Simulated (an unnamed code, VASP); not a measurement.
# Cross-check of Cr4InCuSe8 between VASP and the unnamed code, part 2 of 2

Aim: how closely do two programs agree when they are given the same cell, functional and k mesh? The cell is taken from a series of VASP runs on this material, whose earlier steps may have relaxed, scaled or displaced it; both programs get it as it stands.

VASP 6.6.1 and the unnamed code.

So far. Step 2 (VASP: single point, PBE, DFT+U): The run ends at a pressure of 3.35 GPa, with forces up to 0.33 eV/Å.

In doubt: warnings of the run leave room for a lower electronic state, so energies may not be the lowest and differences between runs may mislead.

**3. The unnamed code: single point, PBE, DFT+U**

Level of this step: the unnamed code beside VASP: Kohn-Sham DFT, plane waves, PBE, DFT+U (unnamed code).

The unnamed code runs on its default PAW (the set named soft_2) files.

The same cell, functional, mesh and smearing now go to the unnamed code, which takes its cutoff from its data sets.

Contents of input.yaml:

```yaml
crystal:
  lattice:
    - [0.0, 5.31937748, 5.31937748]
    - [5.31937748, 0.0, 5.31937748]
    - [5.31937748, 5.31937748, 0.0]
  atoms:
    - { symbol: Cr, position: [0.86132746, 0.37955751, 0.37955751], spin: 3.0 }
    - { symbol: Cr, position: [0.37955751, 0.37955751, 0.86132746], spin: 3.0 }
    - { symbol: Cr, position: [0.37955751, 0.37955751, 0.37955751], spin: -3.0 }
    - { symbol: Cr, position: [0.37955751, 0.86132746, 0.37955751], spin: -3.0 }
    - { symbol: In, position: [0.0, 0.0, 0.0] }
    - { symbol: Cu, position: [0.75, 0.75, 0.75], spin: 1.0 }
    - { symbol: Se, position: [0.6169255, 0.1492235, 0.6169255] }
    - { symbol: Se, position: [0.13913383, 0.13913383, 0.13913383] }
    - { symbol: Se, position: [0.13913383, 0.13913383, 0.58259851] }
    - { symbol: Se, position: [0.13913383, 0.58259851, 0.13913383] }
    - { symbol: Se, position: [0.1492235, 0.6169255, 0.6169255] }
    - { symbol: Se, position: [0.6169255, 0.6169255, 0.6169255] }
    - { symbol: Se, position: [0.58259851, 0.13913383, 0.13913383] }
    - { symbol: Se, position: [0.6169255, 0.6169255, 0.1492235] }
hamiltonian:
  xc: pbe
  pseudopotentials: { kind: paw }
  hubbard:
    sites:
      - { species: Cr, l: d, u_eff: 3.5 }
      - { species: Cu, l: d, u_eff: 6.0 }
magnetization:
  spin_polarized: true
kpoints:
  mp_grid: { grid: [4, 4, 4] }
scf:
  occupations: { method: fermi_dirac, width: 0.05 }
  n_extra_bands: 15
output:
  forces: true
  stress: true
  eigenvalues: true
```

Started as:

```console
dft run input.yaml --threads 4 --pin off --max-ram 9216MiB --backend cpu --events-out ev --progress --plain --runs-dir out
```

Numbers of over 12 decimals in the logs are rounded to 6 here.

The log of the run:

```text
Warning: the band count 123 (scf.n_extra_bands) hosts the net moment |M| = 1.0000 μB (N_el = 216) but caps the reachable moment at 2·n_bands − N_el = 30.0000 μB, below the 138 bands that the automatic rule leaves for it — a moment growing past the seed, or the majority channel's smearing tail, pins there with fewer empty majority states than that count leaves; raise or omit scf.n_extra_bands unless the cap is intended
Cr: projections on atomic orbitals take those of the free atom [Ne] 3s2 3p6 3d5 4s1, of charge +0.00 (hamiltonian.pseudopotentials.projection_atoms); the dataset's partial waves leave at most 7.0e-7 of an orbital's norm unspanned inside its sphere
In: projections on atomic orbitals take those of the free atom [Kr] 4d10 5s2 5p1, of charge +0.00 (hamiltonian.pseudopotentials.projection_atoms); the dataset's partial waves leave at most 3.8e-6 of an orbital's norm unspanned inside its sphere
Cu: projections on atomic orbitals take those of the free atom [Ne] 3s2 3p6 3d10 4s1, of charge +0.00 (hamiltonian.pseudopotentials.projection_atoms); the dataset's partial waves leave at most 2.0e-6 of an orbital's norm unspanned inside its sphere
Se: projections on atomic orbitals take those of the free atom [Ar] 3d10 4s2 4p4, of charge +0.00 (hamiltonian.pseudopotentials.projection_atoms); the dataset's partial waves leave at most 2.3e-6 of an orbital's norm unspanned inside its sphere
scf.n_extra_bands = 15 over 108 filled bands (N_el = 216.0): the run solves 123 bands
Engine: dft, aarch64-unknown-linux-gnu
Pseudopotentials: kind: paw
Pseudopotential: Cr, paw, valence charge 14, recommended cutoff 420 eV (normal), Cr.paw
Pseudopotential: In, paw, valence charge 13, recommended cutoff 420 eV (normal), In.paw
Pseudopotential: Cu, paw, valence charge 19, recommended cutoff 420 eV (normal), Cu.paw
Pseudopotential: Se, paw, valence charge 16, recommended cutoff 420 eV (normal), Se.paw
Functional definition: PBE
  parameter kappa = 0.804
  parameter beta = 0.066725
  exchange = pbe_x(kappa = kappa, mu = beta*pi^2/3)
  correlation = pbe_c(beta = beta)
Crystal: 14 atoms, lattice volume = 301.032 Å³
Basis set: ecut = 420 eV, 5961 PW (Γ), exchange–correlation on 108×108×108 points (8 copies of the dense FFT grid, shifted against one another)
Bands: 123, of which v1, the nominal top of the filled ones, is band 108 counted from 1 (107 counted from 0)
Symmetry: 4 space group operations
Space group: Imm2 (ITA 44), of the structure as read, at distance tolerance 6.7e-5 Å
Magnetic group: BNS 44.229 (UNI 327), of the structure as read, at distance tolerance 6.7e-5 Å
k-points: 18 of 64 (time reversal used)
Non-local potential: Cr, projectors of the file, l = 0: 3, l = 1: 2, l = 2: 3, l = 3: 1
Non-local potential: In, projectors of the file, l = 0: 2, l = 1: 2, l = 2: 2, l = 3: 2
Non-local potential: Cu, projectors of the file, l = 0: 3, l = 1: 2, l = 2: 3, l = 3: 1
Non-local potential: Se, projectors of the file, l = 0: 2, l = 1: 2, l = 2: 3, l = 3: 1
PAW form: soft (Blöchl's): semilocal exchange-correlation on the pseudo side does not see the compensation charge
PAW one-centre angular grid: Cr, 590 points (default); XC on 64 Gauss nodes
PAW one-centre angular grid: In, 590 points (default); XC on 64 Gauss nodes
PAW one-centre angular grid: Cu, 590 points (default); XC on 64 Gauss nodes
PAW one-centre angular grid: Se, 590 points (default); XC on 64 Gauss nodes
Initial density: superposition of atomic densities (chi_scale 0.1, normalization cell, long waves kept (reshape's long-wave potential 0.06 eV rms))
Starting moments: Σ|m| = 13 μB on 5 of 14 sites
Initial wavefunctions: pseudopotential atomic-orbital guess
Functional: x = pbe(κ = 0.804, μ = 0.219515), c = pbe(β = 0.066725)
SCF iter   1: F=—  HF=-69490.005822 eV  |F-HF|=—  |Δ(HF+E_count)|=         —  Δρ=2.20e-1 (↑9.00e-2 ↓2.20e-1)  dr2=3.07e2  dr2_m=1.46e1  M=3.319 μB ∫|m|=20.006 μB  β_m=1.00  ethr=3.10e-3  ⟨swp⟩=5.8  Hψ=15102  notcnv=0  defer=9
preconditioner: auto → Kerker (q_TF=auto, 2.581 Å⁻¹)  [metal: Δε(μ)=0.008 eV  Ē_g=8.175 eV  σ=0.050 eV  W_gap=0.04  n_scr=88 (ndim 8)  ℏωp=21.0 eV  f_vac=0.034  D(μ)=7.93/eV (n_scr^D=58)]
spin=Collinear: Kerker preconditioning applied to the charge; magnetization (m = ρ↑ − ρ↓) channel mixes plain (no charge-response kernel on spin).
SCF iter   2: F=—  HF=-69494.110931 eV  |F-HF|=—  |Δ(HF+E_count)|=    4.11e0  Δρ=1.68e-1 (↑4.81e-2 ↓1.68e-1)  dr2=3.75e1  dr2_m=2.62e1  M=0.003 μB ∫|m|=15.445 μB  β_m=0.30  ethr=3.10e-3  ⟨swp⟩=3.2  Hψ=12057  notcnv=0  defer=102
preconditioner: auto → Resta (q_TF=auto, 2.581 Å⁻¹)  ε∞=5.7  [insulator: Δε(μ)=0.363 eV  Ē_g=9.670 eV  σ=0.050 eV  W_gap=0.94  n_scr=88 (ndim 8)  ℏωp=21.0 eV  f_vac=0.033  D(μ)=0.08/eV (n_scr^D=0)  ε∞_Penn≈5.7]
spin=Collinear: Resta preconditioning applied to the charge; magnetization (m = ρ↑ − ρ↓) channel mixes plain (no charge-response kernel on spin).
SCF iter   3: F=—  HF=-69483.961006 eV  |F-HF|=—  |Δ(HF+E_count)|=    1.01e1  Δρ=9.97e-2 (↑3.81e-2 ↓9.97e-2)  dr2=1.04e1  dr2_m=1.18e1  M=0.004 μB ∫|m|=15.743 μB  β_m=0.30  ethr=3.10e-3  ⟨swp⟩=3.0  Hψ=10940  notcnv=0  defer=226
[...]
SCF iter  12: F=—  HF=-69485.285577 eV  |F-HF|=—  |Δ(HF+E_count)|=   2.54e-4  Δρ=1.01e-3 (↑8.04e-4 ↓1.01e-3)  dr2=3.88e-3  dr2_m=1.27e-3  M=-0.000 μB ∫|m|=15.468 μB  β_m=0.73  ethr=2.63e-6  ⟨swp⟩=2.2  Hψ=8678  notcnv=0  defer=233
SCF iter  13: F=—  HF=-69485.286394 eV  |F-HF|=—  |Δ(HF+E_count)|=   8.17e-4  Δρ=4.80e-4 (↑3.91e-4 ↓4.80e-4)  dr2=8.42e-4  dr2_m=3.82e-4  M=-0.000 μB ∫|m|=15.422 μB  β_m=0.80  ethr=1.80e-6  ⟨swp⟩=2.1  Hψ=5775  notcnv=0  defer=221
SCF iter  14: F=—  HF=-69485.286750 eV  |F-HF|=—  |Δ(HF+E_count)|=   3.56e-4  Δρ=1.32e-4 (↑1.09e-4 ↓1.32e-4)  dr2=1.06e-4  dr2_m=8.18e-6  M=-0.000 μB ∫|m|=15.386 μB  β_m=0.68  ethr=3.90e-7  ⟨swp⟩=2.0  Hψ=7174  notcnv=0  defer=223
SCF iter  15: F=—  HF=-69485.286747 eV  |F-HF|=—  |Δ(HF+E_count)|=   2.68e-6  Δρ=1.01e-4 (↑9.30e-5 ↓1.01e-4)  dr2=5.39e-5  dr2_m=1.06e-5  M=0.000 μB ∫|m|=15.372 μB  β_m=0.59  ethr=4.93e-8  ⟨swp⟩=2.0  Hψ=8132  notcnv=0  defer=223
SCF iter  16: F=—  HF=-69485.286746 eV  |F-HF|=—  |Δ(HF+E_count)|=   1.66e-6  Δρ=4.44e-5 (↑3.77e-5 ↓4.44e-5)  dr2=1.08e-5  dr2_m=1.49e-6  M=-0.000 μB ∫|m|=15.368 μB  β_m=0.77  ethr=2.49e-8  ⟨swp⟩=2.0  Hψ=5596  notcnv=0  defer=223
SCF iter  17: F=—  HF=-69485.286745 eV  |F-HF|=—  |Δ(HF+E_count)|=   6.87e-7  Δρ=8.31e-6 (↑3.42e-6 ↓8.31e-6)  dr2=2.36e-7  dr2_m=5.26e-8  M=0.000 μB ∫|m|=15.366 μB  β_m=0.80  ethr=5.01e-9  ⟨swp⟩=2.0  Hψ=5520  notcnv=0  defer=223
SCF iter  18: F=—  HF=-69485.286745 eV  |F-HF|=—  |Δ(HF+E_count)|=   5.61e-8  Δρ=4.63e-6 (↑4.63e-6 ↓2.58e-6)  dr2=1.53e-7  dr2_m=9.87e-9  M=-0.000 μB ∫|m|=15.365 μB  β_m=0.66  ethr=4.63e-11  ⟨swp⟩=9.9  Hψ=19667  notcnv=0
SCF iter  19: F=-69485.286745 eV  HF=-69485.286745 eV  |F-HF|=6.72e-9  |Δ(HF+E_count)|=   1.04e-8  Δρ=1.55e-6 (↑1.11e-6 ↓1.55e-6)  dr2=1.59e-8  dr2_m=1.79e-9  M=0.000 μB ∫|m|=15.365 μB  ethr=4.63e-11  ⟨swp⟩=3.1  Hψ=12368  notcnv=0
SCF 1 converged in 19 iterations: F = -69485.286745 eV  dr2 = 1.59e-8
  greatest PAW one-centre occupation: 1.000 electrons in one spin orbital (limit 2), on the Cu atom at site 5 (counted from 0), in its partial waves of l = 0
WARN: an SCF from ferrimagnetic starting moments (-3.26, -3.26, -3.26, -3.26, 0.00, 1.00, 0.00, 0.00, 0.00, 0.00, 0.00, 0.00, 0.00, 0.00 Bohr magnetons, atom by atom) was not made, by what the run has read of turns of its moments that order reads lower: the deck asks for what bars it, or types moments that do (magnetization.spin_polarized, in the input reference, names some of the keys), or the run goes by scf.lower_state_search: light, the default, which as a rule tries one only behind a close that has lost an order of both signs, or on which an open d or half-filled 4f shell of a PAW file has lost a moment that was set nearer to Hund's than to what is left; [rest of the remark cut]
SCF converged after 19 iterations
Magnetization: 0.0000 μB (108.0000 up, 108.0000 down)
Absolute magnetization: 15.3757 μB (∫|ρ↑−ρ↓|, with the PAW one-centre terms)
Spin contamination: 6.9106 ħ² per cell (⟨S²⟩ above its minimum at these occupations)
Per-site moments (μB) at R_I (Å): [(3.092870, 1.041915), (3.092870, 1.041915), (-3.092872, 1.041915), (-3.092872, 1.041915), (-1.8454009337401243e-7, 1.057568), (-5.716155466713656e-7, 1.011510), (-0.067672, 1.011510), (-0.045650, 1.057568), (0.045652, 1.057568), (-0.045650, 1.057568), (0.067673, 1.011510), (-0.067672, 1.011510), (0.045652, 1.057568), (0.067673, 1.011510)]
Free energy (F): -69485.286745 eV
Harris-Foulkes:  -69485.286745 eV  (|F-HF|=6.72e-9)
Internal energy: -69485.285197 eV  (E = F + TS)
E sigma→0 (E₀):  -69485.285971 eV
Entropy (-TS):   -0.001548 eV (-0.111 meV/atom)
Fermi energy:    9.590435 eV
--- Per-component energies (eV) ---
  E_band       = -4522.840510
  E_kinetic    = 2862.823886
  E_local      = -33390.034075  (includes V_loc(G=0)·N_el)
  E_nonlocal   = -3664.750667
  E_hartree    = 15710.409645
  E_xc         = -1693.058086
  E_vxc        = -1707.217532  (∫ρ·V_xc dr)
  E_hubbard    = 7.550507  (on-site DFT+U / exact-exchange correction)
  E_vhub       = -47.599559  (the Hubbard potential's part of the band-sum identity)
  E_paw        = -25912.006746  (= ΣΔE_a)
  E_vpaw       = 3.121296  (= ΣTr[D̂ρ^β])
  E_aug_tail   = -0.003149  (compensation charges beyond the density's cutoff)
  E_ewald      = -23406.216512
  E_smearing   = -0.001548  (= −TS)
  E_closure    = 0.000000  (closes the sum)
  Σ components = -69485.286745   (vs F -69485.286745, Δ=0.00e0)
--- Forces (eV/Å), atoms counted from 1 ---
  atom   1  Cr     0.00439632    -0.01039269    -0.00439632
  atom   2  Cr    -0.00439632    -0.01039269     0.00439632
  atom   3  Cr     0.00439369     0.01038830     0.00439369
  atom   4  Cr    -0.00439369     0.01038830    -0.00439369
  atom   5  In     0.00000000    -0.00000867    -0.00000000
  atom   6  Cu    -0.00000000     0.00000334     0.00000000
  atom   7  Se    -0.06486732     0.12521479    -0.06486732
  atom   8  Se    -0.00916166    -0.01535430    -0.00916166
  atom   9  Se     0.00917085     0.01534698    -0.00917085
  atom  10  Se     0.00916166    -0.01535430     0.00916166
  atom  11  Se     0.06488290    -0.12520139    -0.06488290
  atom  12  Se     0.06486732     0.12521479     0.06486732
  atom  13  Se    -0.00917085     0.01534698     0.00917085
  atom  14  Se    -0.06488290    -0.12520139     0.06488290
  max |Σ_I F_I| component: 1.94e-6 eV/Å
--- Stress (GPa, compression-positive) ---
        3.456121      -0.000000       0.000011
       -0.000000       3.752749       0.000000
        0.000011       0.000000       3.456121
  P = ⅓ Tr σ = 3.5550 GPa (35.550 kbar)
--- Band table (eV; the first three rows and the last of 36) ---
  k-point 0 ↑: bands = [... 104 lower, 8.1448, 9.3591, 9.3935, 9.4360, 10.1227, 11.0800, 11.0867, 11.1414, ... 11 higher]
  k-point 1 ↑: bands = [... 104 lower, 8.1992, 8.4934, 9.2413, 9.3044, 10.6337, 10.6949, 10.9741, 11.0412, ... 11 higher]
  k-point 2 ↑: bands = [... 104 lower, 8.4284, 8.4466, 8.9209, 8.9858, 10.4652, 10.6109, 10.7542, 10.9472, ... 11 higher]
  k-point 17 ↓: bands = [... 104 lower, 8.3376, 8.3527, 8.6753, 8.6924, 9.7372, 10.0025, 11.1397, 11.3666, ... 11 higher]
Occupation matrices written to <dir>
```

Wall time 1.7 min (4 threads of Arm Neoverse V1, shared host); peak memory 1.9 GiB.

Reading the cycles: dr2 is the Hartree energy of the density residual (eV), the measure of convergence; HF is the Harris–Foulkes estimate of the energy, which meets the free energy F at convergence.

The run ends at a pressure of 3.55 GPa, with forces up to 0.16 eV/Å.

**4. Differences**

Known differences besides the potentials themselves: U acts on the PAW sphere in VASP and on atomic orbitals in the unnamed code, so only states and trends compare; the data sets hold 216 valence electrons in the unnamed code (default PAW (the set named soft_2) files) and 120 in VASP; the cutoff is 420 eV in the unnamed code and 360 eV in VASP (PREC = Normal); site moments are counted in spheres of each program's own size. Total energies have different zeros and are not compared.

Both answers:

```tsv
quantity	unnamed code	VASP	difference
pressure (GPa)	3.56	3.35	+0.21
gap on the k mesh (eV)	0.301	0.494	-0.193
moment on Cr1 (μB)	3.09	3.19	-0.09
moment on Cr2 (μB)	3.09	3.19	-0.09
moment on Cr3 (μB)	-3.09	-3.19	+0.09
moment on Cr4 (μB)	-3.09	-3.19	+0.09
moment on Se7 (μB)	-0.07	-0.06	-0.01
moment on Se11 (μB)	0.07	0.06	+0.01
moment on Se12 (μB)	-0.07	-0.06	-0.01
moment on Se14 (μB)	0.07	0.06	+0.01
```

Forces on 7 of the 14 atoms, those with the largest forces and the largest differences (eV/Å; atoms numbered as in POSCAR):

```tsv
atom	unnamed code x, y, z	VASP x, y, z
Cr1	0.004, -0.010, -0.004	0.060, -0.075, -0.060
Cr2	-0.004, -0.010, 0.004	-0.060, -0.075, 0.060
Cr3	0.004, 0.010, 0.004	0.060, 0.075, 0.060
Se7	-0.065, 0.125, -0.065	-0.173, 0.224, -0.173
Se11	0.065, -0.125, -0.065	0.173, -0.224, -0.173
Se12	0.065, 0.125, 0.065	0.173, 0.224, 0.173
Se14	-0.065, -0.125, 0.065	-0.173, -0.224, 0.173
```

The forces differ by 65 meV/Å r.m.s., which is 59.6 % of the r.m.s. force of 0.11 eV/Å (both taken over all components). A gap on the mesh is an upper bound, since the band edges may lie between its points.

**5. Summary of results**

```json
{"r.m.s. force difference (single point, PBE, DFT+U)": "65 meV/Å", "difference in gap on the k mesh (single point, PBE, DFT+U)": "-0.19 eV"}
```

What this shows: The r.m.s. force difference is 65 meV/Å (single point, PBE, DFT+U). How closely two codes agree says nothing of how well the functional describes the real material.

[Lines on the potential files, build, host, timing and source positions are cut from VASP's logs without a mark.]

[Logs are printed without paths, hosts, clocks, repeated set-up lines and the standing remarks that a program may print on its own settings, such as how far it seeks lower states.]

[Hosts, paths, dates, database ids (printed as entryN), source tags and the programs' standing remarks are cut or masked in the printed files.]
